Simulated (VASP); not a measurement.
# Si (P6/mmm) in VASP: notebook

Si is run at these levels: PBE; tasks: single point, relaxation of shape and atoms at fixed volume.

All numbers are computed with VASP 6.6.1; they aren't measurements. Logs are shortened: lines on timing, memory, paths and dates and some standing lists are left out, and cuts for length are marked.

## (1) The cell of the first run

It takes space group P6/mmm (No. 191, hexagonal). Conventional cell: a = 2.699 Å, b = 2.699 Å, c = 2.537 Å, α = 90.00°, β = 90.00°, γ = 120.00°. Within 3.3 Å of Si (site symmetry 6/mmm) lie 8 Si at 2.54 to 2.70 Å.

## (2) Single point, PBE (volume scaled by 1.06, then relaxed in part)

Contents of INCAR:

```
SYSTEM = Si
ALGO = Normal
EDIFF = 1E-6
ENCUT = 500
GGA = PE
GGA_COMPAT = .False.
ISIF = 2
ISMEAR = 0
LASPH = .True.
LCHARG = .False.
LREAL = .False.
LWAVE = .False.
NBANDS = 8
NELM = 120
PREC = Accurate
SIGMA = 0.1
```

Contents of KPOINTS:

```
k-points
0
Gamma
  18 18 16
  0 0 0
```

Contents of POSCAR:

```
Si
1.0
    2.6986234861      0.0000000000      0.0000000000
   -1.3493117431      2.3370764942      0.0000000000
    0.0000000000      0.0000000000      2.5370409693
Si
1
Direct
    0.0000000000      0.0000000000      0.0000000000
```

Potentials or basis: VASP PAW PBE potentials, release 64 (Si).

Launch:

```console
$ cat potpaw_PBE.64/Si/POTCAR > POTCAR
$ mpirun -np 1 vasp_std > vasp.out
```

OUTCAR:

```text
SYSTEM = Si
   EDIFF = 1E-6
   ENCUT = 500
   GGA = PE
   ISIF = 2
   ISMEAR = 0
   LASPH = .True.
   LREAL = .False.
   NELM = 120
   PREC = Accurate

 ion  position               nearest neighbor table
   1  0.000  0.000  0.000-

  LATTYP: Found a hexagonal cell.
 ALAT       =     2.6986234861
 C/A-ratio  =     0.9401240975

  Lattice vectors:

 A1 = (   2.6986234861,   0.0000000000,   0.0000000000)
 A2 = (  -1.3493117431,   2.3370764942,   0.0000000000)
 A3 = (   0.0000000000,   0.0000000000,   2.5370409693)

Analysis of symmetry for initial positions (statically):
=====================================================================
 Subroutine PRICEL returns:
 Original cell was already a primitive cell.

 Routine SETGRP: Setting up the symmetry group for a
 hexagonal supercell.

 Subroutine GETGRP returns: Found 24 space group operations
 (whereof 24 operations were pure point group operations)
 out of a pool of 24 trial point group operations.

The static configuration has the point symmetry D_6h.

Analysis of symmetry for dynamics (positions and initial velocities):
=====================================================================
 Subroutine PRICEL returns:
 Original cell was already a primitive cell.

 Routine SETGRP: Setting up the symmetry group for a
 hexagonal supercell.

 Subroutine GETGRP returns: Found 24 space group operations
 (whereof 24 operations were pure point group operations)
 out of a pool of 24 trial point group operations.

The dynamic configuration has the point symmetry D_6h.

 Subroutine INISYM returns: Found 24 space group operations
 (whereof 24 operations are pure point group operations),
 and found     1 'primitive' translations

----------------------------------------------------------------------------------------

                                     Primitive cell

  volume of cell :      16.0008

  direct lattice vectors                    reciprocal lattice vectors
     2.698623486  0.000000000  0.000000000     0.370559289  0.213942505  0.000000000
    -1.349311743  2.337076494  0.000000000     0.000000000  0.427885010  0.000000000
     0.000000000  0.000000000  2.537040969     0.000000000  0.000000000  0.394159973

  length of vectors
     2.698623486  2.698623486  2.537040969     0.427885010  0.427885010  0.394159973

  position of ions in fractional coordinates (direct lattice)
     0.000000000  0.000000000  0.000000000

  ion indices of the primitive-cell ions
   primitive index   ion index
                 1           1

----------------------------------------------------------------------------------------

 KPOINTS: k-points

Automatic generation of k-mesh.
 Grid dimensions read from file:
 generate k-points for:   18   18   16

 Generating k-lattice:

  Cartesian coordinates                     Fractional coordinates (reciprocal lattice)
     0.020586627  0.011885695  0.000000000     0.055555556  0.000000000  0.000000000
     0.000000000  0.023771389  0.000000000     0.000000000  0.055555556  0.000000000
     0.000000000  0.000000000  0.024634998     0.000000000  0.000000000  0.062500000

  Length of vectors
     0.023771389  0.023771389  0.024634998

  Shift w.r.t. Gamma in fractional coordinates (k-lattice)
     0.000000000  0.000000000  0.000000000

 Subroutine IBZKPT returns following result:
 ===========================================

 Found    333 irreducible k-points:

 Following reciprocal coordinates:
            Coordinates               Weight
  0.000000  0.000000  0.000000      1.000000
  0.055556  0.000000  0.000000      6.000000
  0.111111  0.000000  0.000000      6.000000
  0.166667  0.000000  0.000000      6.000000
  0.222222 -0.000000  0.000000      6.000000
  0.277778  0.000000  0.000000      6.000000
[... 16 lines left out ...]
  0.333333  0.111111  0.000000     12.000000
  0.388889  0.111111  0.000000     12.000000
 [... further k-points ...]
   k-points           NKPTS =    333   k-points in BZ     NKDIM =    333   number of bands    NBANDS=      8
   number of dos      NEDOS =    301   number of ions     NIONS =      1
   total plane-waves  NPLWV =   8000
   dimension x,y,z NGX =    20 NGY =   20 NGZ =   20
   dimension x,y,z NGXF=    40 NGYF=   40 NGZF=   40
   ions per type =               1
   NGX,Y,Z   is equivalent  to a cutoff of  12.32, 12.32, 13.11 a.u.
   NGXF,Y,Z  is equivalent  to a cutoff of  24.64, 24.64, 26.21 a.u.
 SYSTEM =  Si
   PREC   = accura    normal or accurate (medium, high low for compatibility)
   ISTART =      0    job   : 0-new  1-cont  2-samecut
   ICHARG =      2    charge: 1-file 2-atom 10-const
   ISPIN  =      1    spin polarized calculation?
   LNONCOLLINEAR =      F non collinear calculations
   LSORBIT =      F    spin-orbit coupling
   LASPH  =      T    aspherical Exc in radial PAW
   ENCUT  =  500.0 eV  36.75 Ry    6.06 a.u.   4.92  4.92  4.63*2*pi/ulx,y,z
   NELM   =    120;   NELMIN=  2; NELMDL= -5     # of ELM steps
   EDIFF  = 0.1E-05   stopping-criterion for ELM
   LREAL  =      F    real-space projection
   EDIFFG = 0.1E-04   stopping-criterion for IOM
   NSW    =      0    number of steps for IOM
   IBRION =     -1    ionic relax: 0-MD 1-quasi-New 2-CG
   NFREE  =      0    steps in history (QN), initial steepest desc. (CG)
   ISIF   =      2    stress and relaxation
   ISYM   =      2    0-nonsym 1-usesym 2-fastsym
   POTIM  = 0.5000    time-step for ionic-motion
   TEBEG  =    0.0;   TEEND  =   0.0 temperature during run
   PSTRESS=    0.0 pullay stress
   NELECT =       4.0000    total number of electrons
   NUPDOWN=      -1.0000    fix difference up-down
   EMIN   =  10.00;   EMAX   =-10.00  energy-range for DOS
   EFERMI =   0.00;   METHOD = LEGACY
   ISMEAR =     0;   SIGMA  =   0.10  broadening in eV -4-tet -1-fermi 0-gaus
   EFERMI_NEDOS =   21; number of points for ismear=-14 and -15
   IALGO  =     38    algorithm
   IMIX   =      4    mixing-type and parameters
     AMIX     =   0.40;   BMIX     =  1.00
     AMIX_MAG =   1.60;   BMIX_MAG =  1.00
  volume/ion in A,a.u.               =      16.00       107.98
  Fermi-wavevector in a.u.,A,eV,Ry     =   1.031289  1.948855 14.470585  1.063558
  Thomas-Fermi vector in A             =   2.165430
   LORBIT       =      0    0 simple, 1 ext, 2 COOP (PROOUT), +10 PAW based schemes
   GGA     = PE    functional components
   LHFCALC =     F    Hartree Fock is set to
   AEXX    =    0.0000 exact exchange contribution
   IVDW    =     0    specifies the selected vdW correction
   LEPSILON=     F    determine dielectric tensor
   LRPA    =     F    only Hartree local field effects (RPA)
 non-spin polarized calculation
 Gauss-broadening in eV      SIGMA  =   0.10
  energy-cutoff  :      500.00
  volume of cell :       16.00
 maximum number of plane-waves:       425
 NGX is ok and might be reduce to    20
   NGX =  9   NGY =  9   NGZ =  9

 number of electron       4.0000000 magnetization

 Free energy of the ion-electron system (eV)
  ---------------------------------------------------
  ext. energy  EPLUGINS =         0.00000000
  ---------------------------------------------------
  free energy    TOTEN  =        -5.10050374 eV

  energy without entropy =       -5.09841435  energy(sigma->0) =       -5.09945905

 E-fermi :   8.6468     XC(G=0): -10.7197

 val. band max:        8.6291667204   @ k =   0.2222   0.1667   0.2500
 cond. band min:       8.6753372799   @ k =   0.3889   0.1667   0.0000
 fundamental gap:      0.0461705595
 Fermi energy:         8.6467632781

 k-point     1 :       0.0000    0.0000    0.0000
  band No.  band energies     occupation
      1      -4.7828      2.00000
      2      16.0483      0.00000
      3      16.0489      0.00000
      4      18.0515      0.00000
      5      18.0515      0.00000
      6      20.5368      0.00000
      7      20.5368      0.00000
      8      25.7044      0.00000

 k-point     2 :       0.0556    0.0000    0.0000
  band No.  band energies     occupation
      1      -4.7013      2.00000
      2      15.6187      0.00000
      3      16.1166      0.00000
      4      17.5674      0.00000
      5      17.7227      0.00000
      6      20.4391      0.00000
      7      21.1635      0.00000
      8      26.5555      0.00000

 k-point     3 :       0.1111    0.0000    0.0000
  band No.  band energies     occupation
      1      -4.4570      2.00000
      2      14.2886      0.00000
      3      16.3211      0.00000
      4      16.6994      0.00000
      5      17.2449      0.00000
      6      20.3348      0.00000
      7      22.4578      0.00000
      8      27.5303      0.00000

 k-point     4 :       0.1667    0.0000    0.0000
  band No.  band energies     occupation
      1      -4.0507      2.00000
      2      12.4463      0.00000
      3      15.8475      0.00000
      4      16.6604      0.00000
      5      16.8256      0.00000
      6      20.4215      0.00000
      7      24.0158      0.00000
      8      28.5117      0.00000

 k-point     5 :       0.2222   -0.0000    0.0000
  band No.  band energies     occupation
      1      -3.4840      2.00000
      2      10.4740      0.00000
      3      15.0981      0.00000
      4      16.3881      0.00000
      5      17.1314      0.00000
      6      20.7615      0.00000
      7      25.7423      0.00000
      8      29.3690      0.00000

 k-point     6 :       0.2778    0.0000    0.0000
  band No.  band energies     occupation
      1      -2.7590      2.00000
      2       8.5262      1.91192
      3      14.4748      0.00000
      4      15.9554      0.00000
      5      17.7280      0.00000
      6      21.3371      0.00000
      7      27.5965      0.00000
      8      27.7977      0.00000

 k-point     7 :       0.3333    0.0000    0.0000
  band No.  band energies     occupation
      1      -1.8796      2.00000
      2       6.6660      2.00000
      3      13.9862      0.00000
      4      15.5751      0.00000
      5      18.4373      0.00000
      6      22.1078      0.00000
      7      26.2980      0.00000
      8      29.5390      0.00000

 k-point     8 :       0.3889    0.0000    0.0000
  band No.  band energies     occupation
      1      -0.8540      2.00000
      2       4.9279      2.00000
      3      13.6356      0.00000
      4      15.2829      0.00000
      5      19.2265      0.00000
      6      23.0259      0.00000
      7      24.9238      0.00000
      8      28.6015      0.00000

 k-point     9 :       0.4444   -0.0000    0.0000
  band No.  band energies     occupation
      1       0.2887      2.00000
      2       3.3540      2.00000
      3      13.4247      0.00000
      4      15.1003      0.00000
      5      19.9929      0.00000
      6      23.7991      0.00000
      7      23.9914      0.00000
      8      27.4313      0.00000

 k-point    10 :       0.5000    0.0000    0.0000
  band No.  band energies     occupation
      1       1.1700      2.00000
      2       2.3283      2.00000
      3      13.3544      0.00000
      4      15.0383      0.00000
      5      20.3833      0.00000
      6      23.2882      0.00000
      7      24.5590      0.00000
      8      26.7790      0.00000
[... 78 lines left out ...]
 k-point    18 :       0.4444    0.0556    0.0000
  band No.  band energies     occupation
      1       0.9094      2.00000
      2       2.7415      2.00000
      3      12.1315      0.00000
      4      16.3487      0.00000
      5      20.3123      0.00000
      6      23.4837      0.00000
      7      24.4435      0.00000
      8      27.0275      0.00000

 k-point    19 :       0.1111    0.1111    0.0000
  band No.  band energies     occupation
      1      -3.8075      2.00000
      2      12.1747      0.00000
      3      13.5528      0.00000
      4      16.8629      0.00000
      5      18.2639      0.00000
      6      21.0114      0.00000
      7      23.5163      0.00000
      8      29.6660      0.00000

 k-point    20 :       0.1667    0.1111    0.0000
  band No.  band energies     occupation
      1      -3.2417      2.00000
      2      10.5570      0.00000
      3      12.3660      0.00000
      4      17.3317      0.00000
      5      18.5679      0.00000
      6      21.3503      0.00000
      7      24.5593      0.00000
      8      29.1685      0.00000

 k-point    21 :       0.2222    0.1111    0.0000
  band No.  band energies     occupation
      1      -2.5179      2.00000
      2       8.7046      0.41304
      3      11.6001      0.00000
      4      17.9247      0.00000
      5      18.6326      0.00000
      6      21.7789      0.00000
      7      26.0304      0.00000
      8      27.7915      0.00000

 k-point    22 :       0.2778    0.1111    0.0000
  band No.  band energies     occupation
      1      -1.6402      2.00000
      2       6.8748      2.00000
      3      11.0513      0.00000
      4      18.5328      0.00000
      5      18.6280      0.00000
      6      22.4424      0.00000
      7      26.3970      0.00000
      8      27.6199      0.00000

 k-point    23 :       0.3333    0.1111    0.0000
  band No.  band energies     occupation
      1      -0.6166      2.00000
      2       5.1498      2.00000
      3      10.6690      0.00000
      4      18.3866      0.00000
      5      19.4071      0.00000
      6      23.3020      0.00000
      7      25.0861      0.00000
      8      28.4087      0.00000

 k-point    24 :       0.3889    0.1111    0.0000
  band No.  band energies     occupation
      1       0.5232      2.00000
      2       3.5832      2.00000
      3      10.4417      0.00000
      4      18.2740      0.00000
      5      20.1563      0.00000
      6      24.0044      0.00000
      7      24.2311      0.00000
      8      27.6106      0.00000

 [... further k-points ...]
[... 5 lines left out ...]
  --------------------------------------------------------------------------------------
  -------------------------------------------------------------------------------------
  Total       -0.5387434     -0.5387434     -0.5426568      0.0000000      0.0000000      0.0000000
  in kB      -53.9448292    -53.9448292    -54.3366877      0.0000000      0.0000000      0.0000000
  external PRESSURE =     -54.0754487 kB  Pullay stress =       0.0000000 kB

 VOLUME and BASIS-vectors are now :
 -----------------------------------------------------------------------------
  energy-cutoff  :      500.00
  volume of cell :       16.00
      direct lattice vectors                 reciprocal lattice vectors
     2.698623486  0.000000000  0.000000000     0.370559289  0.213942505  0.000000000
    -1.349311743  2.337076494  0.000000000     0.000000000  0.427885010  0.000000000
     0.000000000  0.000000000  2.537040969     0.000000000  0.000000000  0.394159973

 POSITION                                       TOTAL-FORCE (eV/Angst)
 -----------------------------------------------------------------------------------
      0.00000      0.00000      0.00000         0.000000      0.000000      0.000000
 -----------------------------------------------------------------------------------
    total drift:                               -0.000000      0.000000      0.000000

  FREE ENERGIE OF THE ION-ELECTRON SYSTEM (eV)
  ---------------------------------------------------
  free  energy   TOTEN  =        -5.1005037415 eV

  energy  without entropy=       -5.0984143514  energy(sigma->0) =       -5.09945905
```

It took 32 s on 1 thread of Intel Xeon 8259CL, shared host; peak memory 0.14 GiB.

What came out:

```
Free energy            : -5.1005 eV
Pressure               : -5.4 GPa
Band gap on the k mesh : zero (band 2 reaches 16.05 eV, above the bottom of band 3 at 4.44 eV)
```

Levels at points of the mesh, in eV from the Fermi level:
```tsv
k point	band 1	band 2	band 3	band 4	band 5	band 6
(0.00, 0.00, 0.00)	-13.43	7.40	7.40	9.40	9.40	11.89
(0.50, 0.00, 0.00)	-7.48	-6.32	4.71	6.39	11.74	14.64
(0.00, 0.00, 0.50)	-8.94	-6.69	12.60	12.60	14.46	14.46
(0.50, 0.00, 0.50)	-2.76	-2.24	-2.03	1.77	8.01	11.58
```

## (3) Single point, PBE (volume scaled by 1.10, then relaxed in part)

Contents of INCAR:

```
SYSTEM = Si
  ALGO = Normal
  EDIFF = 1E-6
  ENCUT = 500
  GGA = PE
  GGA_COMPAT = .False.
  ISIF = 2
  ISMEAR = 0
  LASPH = .True.
  LCHARG = .False.
  LREAL = .False.
  LWAVE = .False.
  NBANDS = 8
  NELM = 120
  PREC = Accurate
  SIGMA = 0.1
```

KPOINTS is that of step 2.

Contents of POSCAR:

```
Si
1.0
    2.7344251564      0.0000000000      0.0000000000
   -1.3672125782      2.3680816502      0.0000000000
    0.0000000000      0.0000000000      2.5642880593
Si
1
Direct
    0.0000000000      0.0000000000      0.0000000000
```

Potentials or basis: VASP PAW PBE potentials, release 64 (Si).

Launch:

```console
$ cat potpaw_PBE.64/Si/POTCAR > POTCAR
$ mpirun -np 1 vasp_std > vasp.out
```

Run time: 31 s. Hardware: 1 thread of Intel Xeon 8259CL, shared host; peak memory 0.15 GiB.

Results (log left out):

| Item | Value |
| --- | --- |
| Free energy | -5.0750 eV |
| Pressure | -8.0 GPa |
| Band gap on the k mesh | zero (band 2 reaches 15.43 eV, above the bottom of band 3 at 4.16 eV) |

Levels at points of the mesh, in eV from the Fermi level:
```csv
k point,band 1,band 2,band 3,band 4,band 5,band 6
"(0.00, 0.00, 0.00)",-13.12,7.23,7.40,9.00,9.00,11.73
"(0.50, 0.00, 0.00)",-7.41,-6.09,4.53,6.35,11.34,14.50
"(0.00, 0.00, 0.50)",-8.77,-6.44,12.05,12.05,14.25,14.25
"(0.50, 0.00, 0.50)",-2.65,-2.35,-1.98,1.91,7.69,11.28
```

(Continued in part 2 of 2.)
